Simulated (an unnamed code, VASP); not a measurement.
# Al11O16 (start site: Al_i (8-fold void)) in two plane-wave programs, part 2 of 3

Wanted: the spread between two codes on one cell, functional and k mesh. The structure shown is the start of the unnamed-code relaxation below; VASP solves that cell, so the two are compared at the walk's first step.

VASP 6.6.1 and the unnamed code.

So far. Step 3 (VASP: single point, PBEsol, start cell, pair 1): The run ends at a pressure of -3.38 GPa, with forces up to 16 eV/Å.

## Step 4: Comparison

Known differences besides the potentials themselves: fixed occupations in the unnamed code, narrow Gaussian smearing in VASP; the cutoff is 420 eV in the unnamed code and 520 eV in VASP (PREC = Accurate, projectors in real space); the unnamed code makes its cores anew for this functional, VASP keeps those of its PBE data sets. Total energies have different zeros and are not compared.

Forces on 9 of the 81 atoms, those with the largest forces and the largest differences (eV/Å; atoms numbered as in POSCAR):

| atom | unnamed code x, y, z | VASP x, y, z |
| --- | --- | --- |
| Al1 | -0.151, -6.222, -1.241 | -0.154, -6.226, -1.250 |
| Al6 | -0.963, 1.726, -15.148 | -0.977, 1.743, -15.197 |
| Al12 | -4.986, -2.851, 0.821 | -4.988, -2.845, 0.822 |
| Al13 | -3.541, 3.072, -0.751 | -3.544, 3.078, -0.750 |
| Al20 | 4.117, -2.219, 0.849 | 4.108, -2.221, 0.854 |
| Al21 | 4.082, 2.814, -0.060 | 4.086, 2.793, -0.057 |
| Al27 | -0.917, 1.232, 16.190 | -0.925, 1.245, 16.209 |
| O60 | -0.945, 2.211, -2.061 | -0.936, 2.167, -2.062 |
| O68 | -2.325, 0.735, 2.337 | -2.293, 0.727, 2.349 |

The forces differ by 10 meV/Å r.m.s., which is 0.5 % of the r.m.s. force of 1.989 eV/Å (both taken over all components). The cell carries a charge of +3 e against a uniform background, so its pressure also hangs on how the neutralising background is counted, and in a defect's cell a gap may be the spacing between its levels.

## Step 5: unnamed code: relaxation, PBEsol

The two programs are compared at the cell with which this relaxation starts, whose forces are those of its first step.

The structure compared here is the start of the unnamed-code relaxation; VASP solves that cell, so the two are compared at the walk's first step.

input.yaml reads:

```yaml
crystal:
  lattice:
    - [2.38693371, 1.37809682, 4.33826903]
    - [-2.38693371, 1.37809682, 4.33826903]
    - [0.0, -2.75619364, 4.33826903]
  atoms:
    - { symbol: Al, position: [0.64792089, 0.64792089, 0.64792089] }
    - { symbol: Al, position: [0.85207911, 0.85207911, 0.85207911] }
    - { symbol: Al, position: [0.14792089, 0.14792089, 0.14792089] }
    - { symbol: Al, position: [0.35207911, 0.35207911, 0.35207911] }
    - { symbol: O, position: [0.44414023, 0.05585977, 0.75] }
    - { symbol: O, position: [0.94414023, 0.25, 0.55585977] }
    - { symbol: O, position: [0.05585977, 0.75, 0.44414023] }
    - { symbol: O, position: [0.75, 0.44414023, 0.05585977] }
    - { symbol: O, position: [0.25, 0.55585977, 0.94414023] }
    - { symbol: O, position: [0.55585977, 0.94414023, 0.25] }
  supercell: [2, 2, 2]
  defects:
    - { interstitial: { symbol: Al, position: [0.494839, 0.495925, 0.009237] } }
total_charge: 1
basis:
  ecutwfc: 420
  xc_grid: 2
hamiltonian:
  xc: pbesol
kpoints:
  mp_grid: { grid: [1, 1, 1], shift: [0.25, 0.25, 0.25] }
scf:
  occupations: { method: fixed }
  max_iter: 60
output:
  forces: true
  charged_corrections: { epsilon: [3.3, 3.3, 3.26], static_epsilon: [9.72, 9.72, 11.81] }
relax:
  f_tol: 0.02
  max_steps: 80
  random_displacement: { amplitude: 0.05, seed: 5294 }
checkpoint:
  write: "../qp1.relax.run"
  compress: false
  write_wavefunctions: true
  write_every: 100000
```

On the command line:

```sh
> dft run input.yaml --threads 8 --pin off --max-ram 22609MiB --backend cpu --events-out ev --progress --plain --runs-dir out
```

Numbers of over 12 decimals in the logs are rounded to 6 here.

The log of the run:

```text
[...]
Crystal: 81 atoms, lattice volume = 684.980 Å³
Basis set: ecut = 420 eV, 13367 PW (Γ), exchange–correlation on 144×144×144 points (8 copies of the dense FFT grid, shifted against one another)
Bands: 274, of which v1, the nominal top of the filled ones, is band 193 counted from 1 (192 counted from 0)
Symmetry: 1 space group operations
k-points: 1
[...]
SCF iter   1: F=—  HF=-44350.734960 eV  |F-HF|=—  |Δ(HF+E_count)|=         —  Δρ=1.17e-2  dr2=8.80e-1  ethr=1.77e-3  ⟨swp⟩=5.0  Hψ=882  notcnv=0  defer=79
[...]
- { symbol: O, position: [0.223622, 0.023528, 0.876697] }
    - { symbol: O, position: [0.473231, 0.122882, 0.773103] }
[...]
- { symbol: Al, position: [0.927172, 0.926618, 0.925381] }
    - { symbol: Al, position: [0.575276, 0.572636, 0.571775] }
    - { symbol: Al, position: [0.681562, 0.681913, 0.667514] }
[...]
- { symbol: O, position: [0.525852, 0.872183, 0.724760] }
    - { symbol: O, position: [0.877518, 0.722222, 0.524792] }
    - { symbol: O, position: [0.623867, 0.786640, 0.975599] }
    - { symbol: O, position: [0.777316, 0.971937, 0.625267] }
    - { symbol: Al, position: [0.499906, 0.499602, 1.1349852812536643e-5] }
```

Run time: 39 s. Hardware: 8 threads of Arm Neoverse V2, shared host; peak memory 1.4 GiB.

## Step 6: VASP: single point, PBEsol, start cell, pair 2

The same cell, functional and mesh now go to VASP, with its own data sets.

INCAR reads:

```
SYSTEM = Al11O16
PREC = Accurate
ENCUT = 520
EDIFF = 1E-06
NELM = 120
ISMEAR = 0
SIGMA = 0.01
LREAL = Auto
ALGO = Normal
GGA = PS
NELECT = 386
NBANDS = 256
LORBIT = 11
LWAVE = .FALSE.
LCHARG = .FALSE.
ISIF = 2
ISYM = 0
LASPH = .TRUE.
GGA_COMPAT = .FALSE.
EFERMI = MIDGAP
NCORE = 2
```

POSCAR reads:

```
Al11O16
1.0
    4.7738674274      2.7561936443      8.6765380597
   -4.7738674274      2.7561936443      8.6765380597
    0.0000000000     -5.5123872885      8.6765380597
Al O
33 48
Direct
    0.3196668316      0.3295158692      0.3246584720
    0.4266423907      0.4211472653      0.4255351337
    0.0793875120      0.0730343820      0.0737706250
    0.1770608065      0.1720145834      0.1740048950
    0.3274556356      0.3203517517      0.8275983462
    0.4210724202      0.4302356408      0.9287750659
    0.0754011824      0.0786486543      0.5684579143
    0.1748225174      0.1726140355      0.6822393315
    0.3295203424      0.8190961498      0.3235856594
    0.4289457079      0.9270104397      0.4278251132
    0.0738059630      0.5714458821      0.0798570585
    0.1778860279      0.6731993217      0.1723073836
    0.3280004928      0.8200397117      0.8207328110
    0.4313972665      0.9252086334      0.9210255545
    0.0679193196      0.5753257436      0.5752964712
    0.1812527234      0.6758188244      0.6707919744
    0.8257489704      0.3238024802      0.3183839070
    0.9288563326      0.4201094860      0.4294500534
    0.5714949426      0.0739957900      0.0709165438
    0.6699487734      0.1769763489      0.1798436118
    0.8292657700      0.3192777912      0.8250079731
    0.9315577497      0.4263074392      0.9242598781
    0.5710763354      0.0731586542      0.5801136996
    0.6712142651      0.1739591494      0.6797400831
    0.8232233221      0.8300142522      0.3201106531
    0.9285556630      0.9260784263      0.4201904852
    0.5780990296      0.5761605594      0.0724361192
    0.6719059673      0.6750252412      0.1759100341
    0.8241192619      0.8298106642      0.8203774361
    0.9314723702      0.9210921071      0.9263219673
    0.5686457184      0.5755813949      0.5787058003
    0.6760230709      0.6802787400      0.6702421723
    0.4935441032      0.4924718069      0.0084353261
    0.2213699239      0.0263607381      0.3716946160
    0.4685651707      0.1229583802      0.2780812325
    0.0249618248      0.3723581498      0.2222388821
    0.3771269216      0.2258862324      0.0271508540
    0.1228199423      0.2803037877      0.4763380954
    0.2732811458      0.4699910491      0.1276552359
    0.2161382467      0.0279855563      0.8784423556
    0.4694580715      0.1286880303      0.7811344266
    0.0267693354      0.3730317788      0.7194897750
    0.3809458683      0.2219508791      0.5248913097
    0.1203413281      0.2795147889      0.9705170570
    0.2743296143      0.4692455842      0.6265318555
    0.2176192367      0.5265804767      0.3807632538
    0.4662483218      0.6289843030      0.2801425442
    0.0295403077      0.8779017383      0.2157740263
    0.3697829791      0.7216739826      0.0290913414
    0.1263384331      0.7763034871      0.4768948164
    0.2763417885      0.9768411323      0.1263943850
    0.2206734726      0.5231682573      0.8765691878
    0.4737246306      0.6295257733      0.7764829514
    0.0223688505      0.8748301016      0.7238286863
    0.3735821370      0.7206011997      0.5251198812
    0.1203446600      0.7834967161      0.9706917486
    0.2718751595      0.9735393869      0.6289332508
    0.7215433065      0.0222283275      0.3785854551
    0.9768488733      0.1198870783      0.2765371117
    0.5263564977      0.3759895235      0.2177026587
    0.8786328737      0.2244886086      0.0270306512
    0.6307447489      0.2765229307      0.4676148966
    0.7796388244      0.4724287851      0.1284388687
    0.7256747394      0.0254640505      0.8782399903
    0.9675634924      0.1276463684      0.7756667363
    0.5297170205      0.3797656423      0.7197412169
    0.8770298921      0.2222955394      0.5221073224
    0.6305820020      0.2734294363      0.9703617146
    0.7765554569      0.4782021780      0.6212591459
    0.7243647596      0.5215851444      0.3772968222
    0.9660022088      0.6270240062      0.2788156289
    0.5267405311      0.8773855847      0.2168906888
    0.8784159006      0.7252578980      0.0260577720
    0.6241216861      0.7821924770      0.4737064037
    0.7768105124      0.9691941539      0.1312260780
    0.7231679253      0.5256226407      0.8711618705
    0.9769780682      0.6214568842      0.7798734072
    0.5269825728      0.8694973210      0.7258165652
    0.8736262208      0.7175586276      0.5289164954
    0.6311269635      0.7762581408      0.9707166060
    0.7833926473      0.9670824990      0.6247667829
```

KPOINTS reads:

```
Points of the shifted mesh
1
Reciprocal
 0.2500000000  0.2500000000  0.2500000000 1
```

Potentials, in the order of the species: Al and O (PBE family, release 64).

On the command line:

```sh
> mpirun -np 8 vasp_std
```

The log of the run:

```text
[banner, memory and clock lines left out]
running    8 mpi-ranks, on    1 nodes
[...]
[... a notice as in an earlier step ...]

 LDA part: xc-table for (Slater+PW92), standard interpolation
 POSCAR, INCAR and KPOINTS ok, starting setup
[...]
entering main loop
       N       E                     dE             d eps       ncg     rms          rms(c)
DAV:   1     0.199711056836E+04    0.19971E+04   -0.20421E+05   512   0.144E+03
DAV:   2    -0.541755860844E+03   -0.25389E+04   -0.24691E+04   616   0.316E+02
DAV:   3    -0.683009324229E+03   -0.14125E+03   -0.14043E+03   632   0.769E+01
DAV:   4    -0.684653722036E+03   -0.16444E+01   -0.16397E+01   616   0.898E+00
DAV:   5    -0.684679627826E+03   -0.25906E-01   -0.25881E-01   616   0.108E+00BRMIX: very serious problems
 the old and the new charge density differ
 old charge density:   387.00000 new  386.00000
    0.465E+01
DAV:   6    -0.627778203385E+03    0.56901E+02   -0.22423E+02   600   0.288E+01    0.171E+01
DAV:   7    -0.627309540158E+03    0.46866E+00   -0.68431E+00   592   0.520E+00    0.929E+00
DAV:   8    -0.626996455628E+03    0.31308E+00   -0.10439E+00   624   0.224E+00    0.282E+00
DAV:   9    -0.626954357687E+03    0.42098E-01   -0.49582E-01   616   0.121E+00    0.103E+00
[...]
DAV:  15    -0.626953251518E+03   -0.12547E-06   -0.45274E-05   616   0.160E-02    0.142E-02
DAV:  16    -0.626953249276E+03    0.22425E-05   -0.69774E-06   584   0.858E-03    0.788E-03
DAV:  17    -0.626953249163E+03    0.11325E-06   -0.30189E-06   432   0.409E-03
   1 F= -.62695325E+03 E0= -.62695325E+03  d E =0.000000E+00
```

Parts of OUTCAR (step 6):

```text
  FREE ENERGIE OF THE ION-ELECTRON SYSTEM (eV)
  ---------------------------------------------------
  free  energy   TOTEN  =      -626.9532491625 eV

  energy  without entropy=     -626.9532491625  energy(sigma->0) =     -626.95324916
```

The run ends at a pressure of 6.42 GPa, with forces up to 14 eV/Å.

## Step 7: Comparison

Forces on 9 of the 81 atoms, those with the largest forces and the largest differences (eV/Å; atoms numbered as in POSCAR):

| atom | unnamed code x, y, z | VASP x, y, z |
| --- | --- | --- |
| Al1 | 0.592, -3.604, -0.875 | 0.601, -3.603, -0.876 |
| Al6 | 0.525, 1.155, -14.354 | 0.539, 1.172, -14.351 |
| Al12 | -3.622, -2.061, 0.751 | -3.625, -2.067, 0.755 |
| Al13 | -3.241, 0.519, -0.020 | -3.261, 0.510, -0.010 |
| Al20 | 3.696, -0.548, -0.158 | 3.699, -0.549, -0.151 |
| Al27 | 0.155, 0.811, 8.573 | 0.149, 0.806, 8.603 |
| Al33 | 1.037, 0.817, 5.098 | 1.033, 0.815, 5.057 |
| O60 | 0.261, -0.879, 0.257 | 0.264, -0.912, 0.281 |
| O75 | -0.835, 1.116, -0.468 | -0.845, 1.142, -0.487 |

The forces differ by 10 meV/Å r.m.s., which is 0.7 % of the r.m.s. force of 1.470 eV/Å (both taken over all components). The cell carries a charge of +1 e against a uniform background, so its pressure also hangs on how the neutralising background is counted, and in a defect's cell a gap may be the spacing between its levels.

## Step 8: unnamed code: relaxation, PBEsol

The two programs are compared at the cell with which this relaxation starts, whose forces are those of its first step.

The structure compared here is the start of the unnamed-code relaxation; VASP solves that cell, so the two are compared at the walk's first step.

input.yaml, as its differences from that of step 5:

```diff
@@ -19,3 +19,3 @@
     - { interstitial: { symbol: Al, position: [0.494839, 0.495925, 0.009237] } }
-total_charge: 1
+total_charge: 2
 basis:
@@ -27,2 +27,6 @@
   mp_grid: { grid: [1, 1, 1], shift: [0.25, 0.25, 0.25] }
+magnetization:
+  spin_polarized: true
+  initial_magnetization: 1
+  spin_locking: { lock_magnetization: hard }
 scf:
@@ -36,5 +40,5 @@
   max_steps: 80
-  random_displacement: { amplitude: 0.05, seed: 5294 }
+  random_displacement: { amplitude: 0.05, seed: 5295 }
 checkpoint:
-  write: "../qp1.relax.run"
+  write: "../qp2_M1.relax.run"
   compress: false
```

On the command line:

```sh
> dft run input.yaml --threads 8 --pin off --max-ram 22609MiB --backend cpu --events-out ev --progress --plain --runs-dir out
```

The log of the run:

```text
[...]
Crystal: 81 atoms, lattice volume = 684.980 Å³
Basis set: ecut = 420 eV, 13367 PW (Γ), exchange–correlation on 144×144×144 points (8 copies of the dense FFT grid, shifted against one another)
Bands: 274, of which v1, the nominal top of the filled ones, is band 193 counted from 1 (192 counted from 0)
Symmetry: 1 space group operations
k-points: 1
[...]
Starting moments: Σ|m| = 1 μB on 81 of 81 sites
[...]
- { symbol: O, position: [0.223681, 0.023799, 0.876173] }
    - { symbol: O, position: [0.472866, 0.123474, 0.772656] }
[...]
- { symbol: Al, position: [0.927213, 0.926789, 0.924838] }
    - { symbol: Al, position: [0.575456, 0.572893, 0.571008] }
    - { symbol: Al, position: [0.681588, 0.681988, 0.666986] }
[...]
- { symbol: O, position: [0.525946, 0.872057, 0.724496] }
    - { symbol: O, position: [0.877527, 0.722238, 0.524555] }
    - { symbol: O, position: [0.623896, 0.786636, 0.975050] }
    - { symbol: O, position: [0.777215, 0.972139, 0.624934] }
    - { symbol: Al, position: [0.500030, 0.499902, -0.000459622] }
```

Wall time 56 s (8 threads of Arm Neoverse V2, shared host); peak memory 2.3 GiB.

(Continued in part 3 of 3.)

[Lines on the potential files, build, host, timing and source positions are cut from VASP's logs without a mark.]

[Logs are printed without paths, hosts, clocks, repeated set-up lines and the standing remarks that a program may print on its own settings, such as how far it seeks lower states.]

[Hosts, paths, dates, database ids (printed as entryN), source tags and the programs' standing remarks are cut or masked in the printed files.]

[VASP runs that did not converge can be left out without a line of their own.]
